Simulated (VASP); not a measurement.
A run of VASP 6.6.1:

The input INCAR:

```
ALGO = Fast
EDIFF = 1E-7
ENCUT = 520
GGA = PE
ISIF = 2
ISMEAR = 0
ISPIN = 2
LASPH = T
LCHARG = T
LELF = T
LMAXMIX = 4
LORBIT = 11
LREAL = F
LVHAR = T
LWAVE = F
MAGMOM = 2 2 0 0 0 0
NBANDS = 36
NELM = 150
PREC = Accurate
SIGMA = 0.1
```

The input KPOINTS:

```
k-points
0
Gamma
  4 4 4
```

The input POSCAR:

```
VSb2
1.0
   -3.2769000000      3.2769000000      2.8183000000
    3.2769000000     -3.2769000000      2.8183000000
    3.2769000000      3.2769000000     -2.8183000000
V Sb
2 4
Direct
    0.2500000000      0.2500000000      0.0000000000
    0.7500000000      0.7500000000      0.0000000000
    0.6556800000      0.1556800000      0.8113600000
    0.1556800000      0.3443200000      0.5000000000
    0.3443200000      0.8443200000      0.1886400000
    0.8443200000      0.6556800000      0.5000000000
```

Potentials or basis: VASP PAW PBE potentials, release 64 (V_sv, Sb).

The run is started by

```bash
$ cat potpaw_PBE.64/V_sv/POTCAR potpaw_PBE.64/Sb/POTCAR > POTCAR
$ mpirun -np 1 vasp_std > vasp.out
```

Hardware: 1 thread of Intel(R) Xeon(R) Platinum 8375C CPU @ 2.90GHz (Ice Lake), on a shared host.

Q: How long does it take, and how much memory?

A: Run time: 2.9 min on 1 thread of Intel(R) Xeon(R) Platinum 8375C CPU @ 2.90GHz (Ice Lake), with other jobs on the host, peak memory 0.32 GiB. Counts: scf iterations 18, k points 13.
